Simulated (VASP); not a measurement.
# EuSeO3 (P2_1/m) in VASP: single point with LDA

Aim: the single point of EuSeO3 with LDA.

All numbers are computed with VASP 6.6.1; they aren't measurements. Logs are shortened: lines on timing, memory, paths and dates and some standing lists are left out, and cuts for length are marked.

**1. The cell of the first run**

It takes space group P2_1/m (No. 11, monoclinic). Conventional cell: a = 4.432 Å, b = 5.424 Å, c = 6.450 Å, α = 90.00°, β = 106.73°, γ = 90.00°. Eu (site symmetry m) has 9 O at 2.60 to 2.97 Å and 7 Se at 3.39 to 3.70 Å within 3.8 Å. O (site symmetry m) has 1 Se at 1.71 Å within 2.3 Å. Within 2.3 Å of O (site symmetry 1) lie 1 Se at 1.72 Å. Se (site symmetry m) has 3 O at 1.71 to 1.72 Å within 2.3 Å.

**2. Single point, LDA, collinear spin, ferromagnetic start**

Contents of INCAR:

```
ALGO     = Normal         # electronic algorithm
EDIFF    = 1E-7           # SCF threshold, eV
ENCUT    = 520            # plane-wave cutoff, eV
GGA      = CA             # functional
ISIF     = 2              # what is computed and relaxed
ISMEAR   = 0              # smearing method
ISPIN    = 2              # spin polarisation
LASPH    = T              # aspherical terms in the spheres
LCHARG   = T              # write CHGCAR
LELF     = T              # ELF
LMAXMIX  = 6              # l up to which the mixer works
LORBIT   = 11             # projections on sites
LREAL    = F              # projectors in reciprocal space
LUSENCCL = F            
LVHAR    = T            
LWAVE    = F              # write WAVECAR
MAGMOM   = 7 7 0 0 0 0 0 0 0 0 # initial moments
NBANDS   = 56             # bands
NELM     = 150            # most SCF steps
PREC     = Accurate       # precision mode
SIGMA    = 0.05           # smearing width, eV
```

Contents of KPOINTS:

```
k-points
0
Gamma
  5 4 3
```

Contents of POSCAR:

```
EuSeO3
1.0
    4.4318823800      0.0000000000      0.0000000000
    0.0000000000      5.4236272800      0.0000000000
   -1.8563899900      0.0000000000      6.1769377500
Eu O Se
2 6 2
Direct
    0.3395121300      0.7500000000      0.7001828400
    0.6604878700      0.2500000000      0.2998171600
    0.3308673600      0.2500000000      0.8875330500
    0.1822284600      0.5095447200      0.3320438300
    0.1822284600      0.9904552800      0.3320438300
    0.8177715400      0.0095447200      0.6679561700
    0.8177715400      0.4904552800      0.6679561700
    0.6691326400      0.7500000000      0.1124669500
    0.0681045100      0.7500000000      0.1527866200
    0.9318954900      0.2500000000      0.8472133800
```

Potentials or basis: VASP PAW PBE potentials, release 64 (Eu, O, Se).

Launch:

```console
$ cat potpaw_PBE.64/Eu/POTCAR potpaw_PBE.64/O/POTCAR potpaw_PBE.64/Se/POTCAR > POTCAR
$ mpirun -np 1 vasp_std > vasp.out
```

OUTCAR:

```text
EDIFF = 1E-7
   ENCUT = 520
   GGA = CA
   ISIF = 2
   ISMEAR = 0
   ISPIN = 2
   LASPH = T
   LORBIT = 11
   LREAL = F
   NELM = 150
   PREC = Accurate

 ion  position               nearest neighbor table
   1  0.340  0.750  0.700-   6 2.60   7 2.60   4 2.62   5 2.62   8 2.64   6 2.66   7 2.66
   2  0.660  0.250  0.300-   4 2.60   5 2.60   6 2.62   7 2.62   3 2.64   5 2.66   4 2.66
   3  0.331  0.250  0.888-  10 1.71   2 2.64
   4  0.182  0.510  0.332-   9 1.72   2 2.60   1 2.62   2 2.66
   5  0.182  0.990  0.332-   9 1.72   2 2.60   1 2.62   2 2.66
   6  0.818  0.010  0.668-  10 1.72   1 2.60   2 2.62   1 2.66
   7  0.818  0.490  0.668-  10 1.72   1 2.60   2 2.62   1 2.66
   8  0.669  0.750  0.112-   9 1.71   1 2.64
   9  0.068  0.750  0.153-   8 1.71   5 1.72   4 1.72
  10  0.932  0.250  0.847-   3 1.71   6 1.72   7 1.72

  LATTYP: Found a simple monoclinic cell.
 ALAT       =     4.4318823800
 B/A-ratio  =     1.2237750949
 C/A-ratio  =     1.4553328142
 COS(beta)  =    -0.2878184767

  Lattice vectors:

 A1 = (   4.4318823800,   0.0000000000,   0.0000000000)
 A2 = (   0.0000000000,   5.4236272800,   0.0000000000)
 A3 = (  -1.8563899900,   0.0000000000,   6.1769377500)

Analysis of symmetry for initial positions (statically):
=====================================================================
 Subroutine PRICEL returns:
 Original cell was already a primitive cell.

 Routine SETGRP: Setting up the symmetry group for a
 simple monoclinic supercell.

 Subroutine GETGRP returns: Found  4 space group operations
 (whereof  2 operations were pure point group operations)
 out of a pool of  4 trial point group operations.

The static configuration has the point symmetry S_2 .
 The point group associated with its full space group is C_2h.

Analysis of symmetry for dynamics (positions and initial velocities):
=====================================================================
 Subroutine PRICEL returns:
 Original cell was already a primitive cell.

 Routine SETGRP: Setting up the symmetry group for a
 simple monoclinic supercell.

 Subroutine GETGRP returns: Found  4 space group operations
 (whereof  2 operations were pure point group operations)
 out of a pool of  4 trial point group operations.

The dynamic configuration has the point symmetry S_2 .
 The point group associated with its full space group is C_2h.

Analysis of structural, dynamic, and magnetic symmetry:
=====================================================================
 Subroutine PRICEL returns:
 Original cell was already a primitive cell.

 Routine SETGRP: Setting up the symmetry group for a
 simple monoclinic supercell.

 Subroutine GETGRP returns: Found  4 space group operations
 (whereof  2 operations were pure point group operations)
 out of a pool of  4 trial point group operations.

The overall configuration has the point symmetry S_2 .
 The point group associated with its full space group is C_2h.

 Subroutine INISYM returns: Found  4 space group operations
 (whereof  2 operations are pure point group operations),
 and found     1 'primitive' translations

----------------------------------------------------------------------------------------

                                     Primitive cell

  volume of cell :     148.4743

  direct lattice vectors                    reciprocal lattice vectors
     4.431882380  0.000000000  0.000000000     0.225637757 -0.000000000  0.067812190
     0.000000000  5.423627280  0.000000000     0.000000000  0.184378452 -0.000000000
    -1.856389990  0.000000000  6.176937750     0.000000000  0.000000000  0.161892517

  length of vectors
     4.431882380  5.423627280  6.449863856     0.235607492  0.184378452  0.161892517

  position of ions in fractional coordinates (direct lattice)
     0.339512130  0.750000000  0.700182840
     0.660487870  0.250000000  0.299817160
     0.330867360  0.250000000  0.887533050
[... 81 lines left out ...]
 SYSTEM =  unknown system
   PREC   = accura    normal or accurate (medium, high low for compatibility)
   ISTART =      0    job   : 0-new  1-cont  2-samecut
   ICHARG =      2    charge: 1-file 2-atom 10-const
   ISPIN  =      2    spin polarized calculation?
   LNONCOLLINEAR =      F non collinear calculations
   LSORBIT =      F    spin-orbit coupling
   LASPH  =      T    aspherical Exc in radial PAW
   ENCUT  =  520.0 eV  38.22 Ry    6.18 a.u.   8.24 10.08 11.99*2*pi/ulx,y,z
   NELM   =    150;   NELMIN=  2; NELMDL= -5     # of ELM steps
   EDIFF  = 0.1E-06   stopping-criterion for ELM
   LREAL  =      F    real-space projection
   EDIFFG = 0.1E-05   stopping-criterion for IOM
   NSW    =      0    number of steps for IOM
   IBRION =     -1    ionic relax: 0-MD 1-quasi-New 2-CG
   NFREE  =      0    steps in history (QN), initial steepest desc. (CG)
   ISIF   =      2    stress and relaxation
   ISYM   =      2    0-nonsym 1-usesym 2-fastsym
   POTIM  = 0.5000    time-step for ionic-motion
   TEBEG  =    0.0;   TEEND  =   0.0 temperature during run
   PSTRESS=    0.0 pullay stress
   NELECT =      82.0000    total number of electrons
   NUPDOWN=      -1.0000    fix difference up-down
   EMIN   =  10.00;   EMAX   =-10.00  energy-range for DOS
   EFERMI =   0.00;   METHOD = LEGACY
   ISMEAR =     0;   SIGMA  =   0.05  broadening in eV -4-tet -1-fermi 0-gaus
   EFERMI_NEDOS =   21; number of points for ismear=-14 and -15
   IALGO  =     38    algorithm
   IMIX   =      4    mixing-type and parameters
     AMIX     =   0.40;   BMIX     =  1.00
     AMIX_MAG =   1.60;   BMIX_MAG =  1.00
  volume/ion in A,a.u.               =      14.85       100.20
  Fermi-wavevector in a.u.,A,eV,Ry     =   1.343164  2.538212 24.546126  1.804089
  Thomas-Fermi vector in A             =   2.471260
   LORBIT       =     11    0 simple, 1 ext, 2 COOP (PROOUT), +10 PAW based schemes
   GGA     = CA    functional components
   LHFCALC =     F    Hartree Fock is set to
   AEXX    =    0.0000 exact exchange contribution
   IVDW    =     0    specifies the selected vdW correction
   LEPSILON=     F    determine dielectric tensor
   LRPA    =     F    only Hartree local field effects (RPA)
 spin polarized calculation
 Gauss-broadening in eV      SIGMA  =   0.05
  energy-cutoff  :      520.00
  volume of cell :      148.47
 maximum number of plane-waves:      4020
 NGX is ok and might be reduce to    36
   NGX = 17   NGY = 21   NGZ = 23

 number of electron      82.0000017 magnetization      13.9134891

 Free energy of the ion-electron system (eV)
  ---------------------------------------------------
  ext. energy  EPLUGINS =         0.00000000
  ---------------------------------------------------
  free energy    TOTEN  =       -84.38718999 eV

  energy without entropy =      -84.38185486  energy(sigma->0) =      -84.38452243

 E-fermi :   5.1834     XC(G=0): -10.8302

 val. band max:        5.1766580893   @ k =  -0.4000   0.2500   0.3333
 cond. band min:       5.2211209511   @ k =  -0.4000   0.0000   0.3333
 fundamental gap:      0.0444628618
 Fermi energy:         5.1833697539

 spin component 1

 k-point     1 :       0.0000    0.0000    0.0000
  band No.  band energies     occupation
      1     -36.1275      1.00000
      2     -36.1160      1.00000
      3     -18.5070      1.00000
      4     -18.2601      1.00000
      5     -16.2384      1.00000
      6     -16.0873      1.00000
[... 1333 lines left out ...]
     52       7.4193      0.00000
     53       8.0212      0.00000
 Fermi energy:         5.1833697539

 spin component 2

 k-point     1 :       0.0000    0.0000    0.0000
  band No.  band energies     occupation
      1     -33.3410      1.00000
      2     -33.3240      1.00000
      3     -18.4755      1.00000
      4     -18.2343      1.00000
      5     -15.7997      1.00000
      6     -15.6438      1.00000
[... 1333 lines left out ...]
     52       9.4216      0.00000
     53       9.4521      0.00000
 [bands above 53 left out]

------------------------ aborting loop because EDIFF is reached ----------------------------------------

  FORCE on cell =-STRESS in cart. coord.  units (eV):
  Direction    XX          YY          ZZ          XY          YZ          ZX
  --------------------------------------------------------------------------------------
  -------------------------------------------------------------------------------------
  Total       -4.4557919     -3.5338699     -3.2745437      0.0000000      0.0000000      0.0123424
  in kB      -48.0821845    -38.1337791    -35.3354061      0.0000000      0.0000000      0.1331858
  external PRESSURE =     -40.5171232 kB  Pullay stress =       0.0000000 kB

 VOLUME and BASIS-vectors are now :
 -----------------------------------------------------------------------------
  energy-cutoff  :      520.00
  volume of cell :      148.47
      direct lattice vectors                 reciprocal lattice vectors
     4.431882380  0.000000000  0.000000000     0.225637757 -0.000000000  0.067812190
     0.000000000  5.423627280  0.000000000     0.000000000  0.184378452 -0.000000000
    -1.856389990  0.000000000  6.176937750     0.000000000  0.000000000  0.161892517

 POSITION                                       TOTAL-FORCE (eV/Angst)
 -----------------------------------------------------------------------------------
      0.20487      4.06772      4.32499         0.066003      0.000000     -0.072085
      2.37063      1.35591      1.85195        -0.066003     -0.000000      0.072085
     -0.18124      1.35591      5.48224         0.477089     -0.000000      0.133653
      0.19121      2.76358      2.05101         0.017677     -0.342917      0.459597
      0.19121      5.37186      2.05101         0.017677      0.342917      0.459597
      2.38428      0.05177      4.12592        -0.017677     -0.342917     -0.459597
      2.38428      2.66005      4.12592        -0.017677      0.342917     -0.459597
      2.75673      4.06772      0.69470        -0.477089     -0.000000     -0.133653
      0.01820      4.06772      0.94375         0.436109     -0.000000     -0.789917
      2.55729      1.35591      5.23318        -0.436109      0.000000      0.789917
 -----------------------------------------------------------------------------------
    total drift:                                0.000000     -0.000000      0.000000

  FREE ENERGIE OF THE ION-ELECTRON SYSTEM (eV)
  ---------------------------------------------------
  free  energy   TOTEN  =       -84.3871899946 eV

  energy  without entropy=      -84.3818548627  energy(sigma->0) =      -84.38452243

 total charge

# of ion       s       p       d       f       tot
--------------------------------------------------
    1        2.011   5.711   0.226   6.708  14.657
    2        2.011   5.711   0.226   6.708  14.657
    3        1.571   3.414   0.000   0.000   4.985
    4        1.568   3.436   0.000   0.000   5.004
    5        1.568   3.436   0.000   0.000   5.004
    6        1.568   3.436   0.000   0.000   5.004
    7        1.568   3.436   0.000   0.000   5.004
    8        1.571   3.414   0.000   0.000   4.985
    9        1.482   2.057   0.401   0.000   3.940
   10        1.482   2.057   0.401   0.000   3.940
--------------------------------------------------
tot         16.403  36.108   1.254  13.415  67.181

 magnetization (x)

# of ion       s       p       d       f       tot
--------------------------------------------------
    1       -0.011  -0.092   0.033   6.664   6.594
    2       -0.011  -0.092   0.033   6.664   6.594
    3        0.001  -0.001   0.000   0.000   0.000
    4        0.001  -0.005   0.000   0.000  -0.004
    5        0.001  -0.005   0.000   0.000  -0.004
    6        0.001  -0.005   0.000   0.000  -0.004
    7        0.001  -0.005   0.000   0.000  -0.004
    8        0.001  -0.001   0.000   0.000   0.000
    9        0.003   0.022   0.009   0.000   0.034
   10        0.003   0.022   0.009   0.000   0.034
--------------------------------------------------
tot         -0.009  -0.162   0.084  13.328  13.241
```

Run time: 4.3 min. Hardware: 1 × NVIDIA H100 80GB with 1 thread of Intel Xeon Platinum 8481C at 2.70GHz (Sapphire Rapids), shared host; peak memory 1.4 GiB.

What came out:

```
Free energy                                           : -84.3872 eV
Pressure                                              : -4.1 GPa
Largest force                                         : 0.902 eV/Å
Net moment                                            : 13.91 μB per cell
Site moments                                          : Eu +6.59; O +0.00, -0.00 (each value once); Se +0.03 μB
Valence electrons inside the program's atomic spheres : Eu 14.66; O 4.99, 5.00 (each value once); Se 3.94
```

Forces on the atoms (eV/Å):
```
Eu   0.066  0.000 -0.072
Eu  -0.066  0.000  0.072
O    0.477  0.000  0.134
O    0.018 -0.343  0.460
O    0.018  0.343  0.460
O   -0.018 -0.343 -0.460
O   -0.018  0.343 -0.460
O   -0.477  0.000 -0.134
Se   0.436  0.000 -0.790
Se  -0.436  0.000  0.790
```

Caveat: the cell stands under tension; the PAW data sets were made with another functional, which shifts forces and pressure a little; spin-orbit coupling is left out, which moves the levels of the heavy elements; semilocal functionals describe open f shells poorly, which spoils levels, moments and volumes. The state reached can hang on the start; a lower one may exist.
